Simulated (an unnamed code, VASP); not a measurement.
## MgF2 (P4_2/mnm) in two plane-wave programs

One calculation is typed for both programs; each brings its own data sets. How far apart do they land? The cell is taken from a series of runs on this material, whose earlier steps may have relaxed, scaled, displaced or heated it; both programs get it as it stands.

Main program and level: unnamed code; plane waves, with VASP 6.6.1 beside it; PBE.

## (1) Starting point

Symmetry: P4_2/mnm, No. 136, tetragonal system. The conventional cell has a = 4.615 Å, b = 4.615 Å, c = 3.048 Å, α = 90.00°, β = 90.00°, γ = 90.00°. Nearest to Mg lie 6 F at 1.98 to 1.99 Å. F has 3 Mg at 1.98 to 1.99 Å nearest. Farther neighbours and most contacts between anions are not listed.

Coordinates:

```cif
data_structure
_symmetry_space_group_name_H-M 'P4_2/mnm'
_symmetry_Int_Tables_number 136
_cell_length_a 4.6152
_cell_length_b 4.6152
_cell_length_c 3.0478
_cell_angle_alpha 90.000
_cell_angle_beta 90.000
_cell_angle_gamma 90.000
_cell_volume 64.92
loop_
_atom_site_label
_atom_site_type_symbol
_atom_site_symmetry_multiplicity
_atom_site_Wyckoff_symbol
_atom_site_fract_x
_atom_site_fract_y
_atom_site_fract_z
_atom_site_occupancy
Mg1 Mg 2 a 0.50000 0.50000 0.50000 1
F1 F 4 f 0.69708 0.69708 0.00000 1
```

## (2) the unnamed code: relaxation of cell and atoms, PBE

The unnamed code runs on its default PAW (the set named soft_2) files.

The relaxed volume is the usual yardstick between codes: in a stiff, nearly cubic crystal its relative difference is about their pressure difference at one cell divided by the bulk modulus.

input.yaml reads:

```yaml
crystal:
  lattice:
    - [4.6151966, 0.0, 0.0]
    - [0.0, 4.6151966, 0.0]
    - [0.0, 0.0, 3.0477835]
  atoms:
    - { symbol: Mg, position: [0.5, 0.5, 0.5] }
    - { symbol: Mg, position: [0.0, 0.0, 0.0] }
    - { symbol: F, position: [0.69707986, 0.69707986, 0.0] }
    - { symbol: F, position: [0.80292014, 0.19707986, 0.5] }
    - { symbol: F, position: [0.30292014, 0.30292014, 0.0] }
    - { symbol: F, position: [0.19707986, 0.80292014, 0.5] }
basis:
  ecutwfc: 420
  xc_grid: 2
hamiltonian:
  xc: pbe
kpoints:
  mp_grid: { grid: [6, 6, 9] }
scf:
  occupations: { method: fermi_dirac, width: 0.01 }
  max_iter: 150
output:
  forces: true
  stress: true
relax:
  f_tol: 0.01
  max_steps: 60
  cell: {}
checkpoint:
  write: "../pbe.run"
  compress: false
  write_wavefunctions: false
  write_every: 100000
```

Started as:

```sh
dft run input.yaml --threads 1 --pin off --max-ram 2355MiB --backend cpu --events-out ev --progress --plain --runs-dir out
```

Numbers of over 12 decimals in the logs are rounded to 6 here.

The log of the run:

```text
Engine: dft, x86_64-unknown-linux-gnu
Pseudopotentials: kind: paw
Pseudopotential: Mg, paw, valence charge 10, recommended cutoff 420 eV (normal), Mg.paw
Pseudopotential: F, paw, valence charge 7, recommended cutoff 420 eV (normal), F.paw
Functional definition: PBE
  parameter kappa = 0.804
  parameter beta = 0.066725
  exchange = pbe_x(kappa = kappa, mu = beta*pi^2/3)
  correlation = pbe_c(beta = beta)
Crystal: 6 atoms, lattice volume = 64.918 Å³
Basis set: ecut = 420 eV, 1259 PW (Γ), exchange–correlation on 64×64×48 points (8 copies of the dense FFT grid, shifted against one another)
Bands: 30, of which v1, the nominal top of the filled ones, is band 24 counted from 1 (23 counted from 0)
Symmetry: 16 space group operations
Space group: P42/mnm (ITA 136), of the structure as read, at distance tolerance 4.0e-5 Å
k-points: 50 of 324
Non-local potential: Mg, projectors of the file, l = 0: 3, l = 1: 2, l = 2: 1
Non-local potential: F, projectors of the file, l = 0: 2, l = 1: 2, l = 2: 1
PAW form: soft (Blöchl's): semilocal exchange-correlation on the pseudo side does not see the compensation charge
PAW one-centre angular grid: Mg, 110 points (default); XC on 64 Gauss nodes
PAW one-centre angular grid: F, 110 points (default); XC on 64 Gauss nodes
Initial density: superposition of atomic densities (neutral atoms: chi_scale 0, normalization atom), corrected by the library's trained network
Initial wavefunctions: pseudopotential atomic-orbital guess
Functional: x = pbe(κ = 0.804, μ = 0.219515), c = pbe(β = 0.066725)
SCF iter   1: F=—  HF=-7091.058696 eV  |F-HF|=—  |Δ(HF+E_count)|=         —  Δρ=6.87e-4  dr2=1.83e-4  ethr=1.77e-3  ⟨swp⟩=6.1  Hψ=6864  notcnv=0
preconditioner: auto → Resta (q_TF=auto, 2.594 Å⁻¹)  ε∞=2.7  [insulator: Δε(μ)=7.166 eV  Ē_g=19.796 eV  σ=0.010 eV  W_gap=1.00  n_scr=18 (ndim 8)  ℏωp=26.1 eV  f_vac=0.090  D(μ)=0.00/eV (n_scr^D=0)  ε∞_Penn≈2.7]
SCF iter   2: F=—  HF=-7091.058688 eV  |F-HF|=—  |Δ(HF+E_count)|=   7.48e-6  Δρ=3.94e-4  dr2=7.55e-5  ethr=3.82e-7  ⟨swp⟩=2.4  Hψ=3375  notcnv=0  defer=89
SCF iter   3: F=—  HF=-7091.058896 eV  |F-HF|=—  |Δ(HF+E_count)|=   2.08e-4  Δρ=2.04e-4  dr2=1.85e-5  ethr=1.57e-7  ⟨swp⟩=2.0  Hψ=2822  notcnv=0  defer=89
SCF iter   4: F=—  HF=-7091.058892 eV  |F-HF|=—  |Δ(HF+E_count)|=   4.30e-6  Δρ=4.46e-5  dr2=1.02e-6  ethr=3.86e-8  ⟨swp⟩=2.0  Hψ=2049  notcnv=0  defer=89
SCF iter   5: F=—  HF=-7091.058893 eV  |F-HF|=—  |Δ(HF+E_count)|=   7.07e-7  Δρ=2.44e-5  dr2=2.26e-7  ethr=2.12e-9  ⟨swp⟩=2.0  Hψ=2321  notcnv=0  defer=89
SCF iter   6: F=-7091.058893 eV  HF=-7091.058893 eV  |F-HF|=2.58e-9  |Δ(HF+E_count)|=   4.08e-7  Δρ=6.38e-6  dr2=1.23e-8  ethr=2.08e-10  ⟨swp⟩=4.0  Hψ=4900  notcnv=0
SCF 1 converged in 6 iterations: F = -7091.058893 eV  dr2 = 1.23e-8
  greatest PAW one-centre occupation: 1.000 electrons in one spin orbital (limit 2), on the Mg atom at site 1 (counted from 0), in its partial waves of l = 0
relax step   1: F+E_penalty+E_count = -7091.05889322 eV  Δ(F+E_penalty+E_count) = +0.000e0 eV  max|allowed force component| = 1.697e-2 eV/Å  Δτ_max = 0.0000 Å  P = +5.178 GPa  Ω = 64.918 Å³  (6 SCF iters, dr2 threshold 1.00e-7 eV, accepted)
[...]
relax step   2: F+E_penalty+E_count = -7091.08329511 eV  Δ(F+E_penalty+E_count) = -2.440e-2 eV  max|allowed force component| = 1.804e-4 eV/Å  Δτ_max = 0.0002 Å  P = +3.066 GPa  Ω = 66.061 Å³  energy of the carried Pulay correction = -4.752e-3 eV  (5 SCF iters, dr2 threshold 6.00e-7 eV, accepted)
[...]
relax step   5: F+E_penalty+E_count = -7091.10978963 eV  Δ(F+E_penalty+E_count) = -1.674e-2 eV  max|allowed force component| = 3.739e-3 eV/Å  Δτ_max = 0.0000 Å  P = +0.516 GPa  Ω = 67.891 Å³  stress off target by 5.48e-1 GPa  SCF on the basis re-selected at this cell (its energy is not comparable with the rows above)  (6 SCF iters)
[...]
relax step   6: F+E_penalty+E_count = -7091.10903667 eV  Δ(F+E_penalty+E_count) = +7.530e-4 eV  max|allowed force component| = 3.514e-5 eV/Å  Δτ_max = 0.0001 Å  P = +0.051 GPa  Ω = 68.217 Å³  energy of the carried Pulay correction = -1.348e-3 eV  (4 SCF iters, dr2 threshold 6.00e-7 eV, accepted)
[...]
relax step   7: F+E_penalty+E_count = -7091.10889256 eV  Δ(F+E_penalty+E_count) = +1.441e-4 eV  max|allowed force component| = 6.759e-5 eV/Å  Δτ_max = 0.0001 Å  P = +0.004 GPa  Ω = 68.253 Å³  energy of the carried Pulay correction = -1.499e-3 eV  (4 SCF iters, dr2 threshold 6.97e-9 eV, accepted)
[...]
relax step   8: F+E_penalty+E_count = -7091.11041232 eV  Δ(F+E_penalty+E_count) = -1.520e-3 eV  max|allowed force component| = 1.236e-4 eV/Å  Δτ_max = 0.0000 Å  P = +0.024 GPa  Ω = 68.253 Å³  stress off target by 2.97e-2 GPa  SCF on the basis re-selected at this cell (its energy is not comparable with the rows above)  (5 SCF iters)
basis re-selected at this cell: Δ(F+E_penalty+E_count) = -1.520e-3 eV, ΔP = +0.020 GPa vs the last step (what re-selecting the basis moved, of the pressure what is left beyond the Pulay correction that the steps carried, after the strain that the cell walked since its last selection, with what the two solves' SCF thresholds leave and, on support functions, any second-order correction that the steps lacked; it is no m [...]
SCF converged after 5 iterations
Free energy (F): -7091.110412 eV
Harris-Foulkes:  -7091.110412 eV  (|F-HF|=7.82e-11)
Internal energy: -7091.110412 eV  (E = F + TS)
E sigma→0 (E₀):  -7091.110412 eV
Fermi energy:    5.432762 eV
--- Per-component energies (eV) ---
  E_band       = -839.026501
  E_kinetic    = 985.200757
  E_local      = -5388.434864  (includes V_loc(G=0)·N_el)
  E_nonlocal   = 483.614718
  E_hartree    = 1944.845988
  E_xc         = -380.243299
  E_vxc        = -487.835972  (∫ρ·V_xc dr)
  E_paw        = -1387.945372  (= ΣΔE_a)
  E_vpaw       = -321.271629  (= ΣTr[D̂ρ^β])
  E_aug_tail   = 0.008442  (compensation charges beyond the density's cutoff)
  E_ewald      = -3348.156781
  E_smearing   = -0.000000  (= −TS)
  E_closure    = 0.000000  (closes the sum)
  Σ components = -7091.110412   (vs F -7091.110412, Δ=0.00e0)
--- Forces (eV/Å), atoms counted from 1 ---
  atom   1  Mg     0.00000000     0.00000000     0.00000000
  atom   2  Mg     0.00000000     0.00000000     0.00000000
  atom   3  F     -0.00012357    -0.00012357     0.00000000
  atom   4  F      0.00012357    -0.00012357     0.00000000
  atom   5  F      0.00012357     0.00012357     0.00000000
  atom   6  F     -0.00012357     0.00012357     0.00000000
  max |Σ_I F_I| component: 3.79e-19 eV/Å
--- Stress (GPa, compression-positive) ---
        0.029690       0.000000       0.000000
        0.000000       0.029690       0.000000
        0.000000       0.000000       0.012428
  P = ⅓ Tr σ = 0.0239 GPa (0.239 kbar)
--- Relaxed structure (6 steps of the walk, 6 accepted, 2 SCFs on fresh bases) ---
  F+E_penalty+E_count = -7091.11041232 eV   max|allowed force component| = 1.236e-4 eV/Å   (the final SCF, on the basis selected at the relaxed cell)
  cell:  # Å, volume = 68.2531 Å³
    - [4.697578, 0, 0.0]
    - [0, 4.697578, 0.0]
    - [0.0, 0.0, 3.092960]
  atoms:
    - { symbol: Mg, position: [0.500000, 0.500000, 0.500000] }
    - { symbol: Mg, position: [0, 0, 0.0] }
    - { symbol: F, position: [0.696432, 0.696432, 0.0] }
    - { symbol: F, position: [0.803568, 0.196432, 0.500000] }
    - { symbol: F, position: [0.303568, 0.303568, 0.0] }
    - { symbol: F, position: [0.196432, 0.803568, 0.500000] }
```

Elapsed: 10 s, on 1 thread of AMD EPYC 9R45 (Zen 5), shared host; peak memory 0.4 GiB.

In the SCF lines HF is the Harris–Foulkes energy and dr2 the Hartree energy of the density residual, in eV; the loop may stop once dr2 is under the threshold and the program's other checks hold. Hψ counts applications of the Hamiltonian.

## (3) VASP: relaxation of cell and atoms, PBE

The same cell, functional, mesh and smearing now go to VASP, with its own data sets.

Lines of VASP's logs that name or quote its potential files are left out.

INCAR reads:

```
ALGO     = Normal         # electronic algorithm
EDIFF    = 1E-6           # SCF threshold, eV
EDIFFG   = -0.01          # ionic threshold
ENCUT    = 600            # plane-wave cutoff, eV
GGA      = PE             # functional
IBRION   = 2              # ionic algorithm
ISIF     = 3              # what is computed and relaxed
ISMEAR   = -1             # smearing method
LASPH    = True           # aspherical terms in the spheres
LCHARG   = False          # write CHGCAR
LREAL    = False          # projectors in reciprocal space
LWAVE    = False          # write WAVECAR
NELM     = 60             # most SCF steps
NSW      = 80             # ionic steps
PREC     = Accurate       # precision mode
SIGMA    = 0.01           # smearing width, eV
```

POSCAR reads:

```
MgF2
1.0
    4.6151966000      0.0000000000      0.0000000000
    0.0000000000      4.6151966000      0.0000000000
    0.0000000000      0.0000000000      3.0477835000
Mg F
2 4
Direct
    0.5000000000      0.5000000000      0.5000000000
    0.0000000000      0.0000000000      0.0000000000
    0.6970798600      0.6970798600      0.0000000000
    0.8029201400      0.1970798600      0.5000000000
    0.3029201400      0.3029201400      0.0000000000
    0.1970798600      0.8029201400      0.5000000000
```

KPOINTS reads:

```
k-points
0
Gamma
  6 6 9
```

PAW data sets: Mg and F (PBE family, release 64).

Started as:

```sh
mpirun -np 1 vasp_std > vasp.out
```

The log of the run:

```text
[banner, memory and clock lines left out]
POSCAR found type information on POSCAR MgF
 POSCAR found :  2 types and       6 ions
 LDA part: xc-table for (Slater+PW92), standard interpolation
 POSCAR, INCAR and KPOINTS ok, starting setup
 FFT: planning ... GRIDC
 FFT: planning ... GRID_SOFT
 FFT: planning ... GRID
 WAVECAR not read
 entering main loop
N       E                     dE             d eps       ncg     rms          rms(c)
DAV:   1     0.226917498383E+03    0.22692E+03   -0.19855E+04  2032   0.169E+03
DAV:   2    -0.230164181661E+02   -0.24993E+03   -0.24230E+03  2672   0.359E+02
DAV:   3    -0.340118574120E+02   -0.10995E+02   -0.10967E+02  2344   0.784E+01
DAV:   4    -0.340887568883E+02   -0.76899E-01   -0.76880E-01  2268   0.741E+00
DAV:   5    -0.340892280102E+02   -0.47112E-03   -0.47110E-03  2272   0.595E-01    0.100E+01
DAV:   6    -0.314596498179E+02    0.26296E+01   -0.11079E+01  2260   0.257E+01    0.302E+00
DAV:   7    -0.314803224619E+02   -0.20673E-01   -0.12476E-01  2152   0.255E+00    0.190E+00
DAV:   8    -0.315101286213E+02   -0.29806E-01   -0.52885E-02  2248   0.276E+00    0.177E-01
DAV:   9    -0.315110734045E+02   -0.94478E-03   -0.37357E-03  2324   0.465E-01    0.759E-02
DAV:  10    -0.315113023532E+02   -0.22895E-03   -0.26326E-04  2220   0.144E-01    0.150E-02
DAV:  11    -0.315113031394E+02   -0.78618E-06   -0.31525E-05  2292   0.467E-02    0.715E-03
DAV:  12    -0.315113034661E+02   -0.32669E-06   -0.92223E-06  2232   0.250E-02
   1 F= -.31511303E+02 E0= -.31511303E+02  d E =-.315113E+02
[...]
2 F= -.31543600E+02 E0= -.31543600E+02  d E =-.322965E-01
[...]
3 F= -.31543602E+02 E0= -.31543602E+02  d E =-.322984E-01
[...]
4 F= -.31544059E+02 E0= -.31544059E+02  d E =-.457626E-03
       N       E                     dE             d eps       ncg     rms          rms(c)
DAV:   1    -0.315442238387E+02   -0.16449E-03   -0.16271E-01  2000   0.376E+00    0.145E-01
DAV:   2    -0.315443021097E+02   -0.78271E-04   -0.35367E-03  2268   0.512E-01    0.705E-02
DAV:   3    -0.315442216658E+02    0.80444E-04   -0.67806E-05  2252   0.928E-02    0.278E-02
DAV:   4    -0.315442069803E+02    0.14686E-04   -0.27329E-05  2268   0.562E-02    0.416E-03
DAV:   5    -0.315442071210E+02   -0.14077E-06   -0.30587E-06  1912   0.142E-02
   5 F= -.31544207E+02 E0= -.31544207E+02  d E =-.605253E-03
[... lines that VASP prints between these steps are left out, but for these:]
 reached required accuracy - stopping structural energy minimisation
```

(Part 1 of 2 ends here.)

[Lines on the potential files, build, host, timing and source positions are cut from VASP's logs without a mark.]

[Logs are printed without paths, hosts, clocks, repeated set-up lines and the standing remarks that a program may print on its own settings, such as how far it seeks lower states.]

[Hosts, paths, dates, database ids (printed as entryN), source tags and the programs' standing remarks are cut or masked in the printed files.]

[VASP runs that did not converge can be left out without a line of their own.]
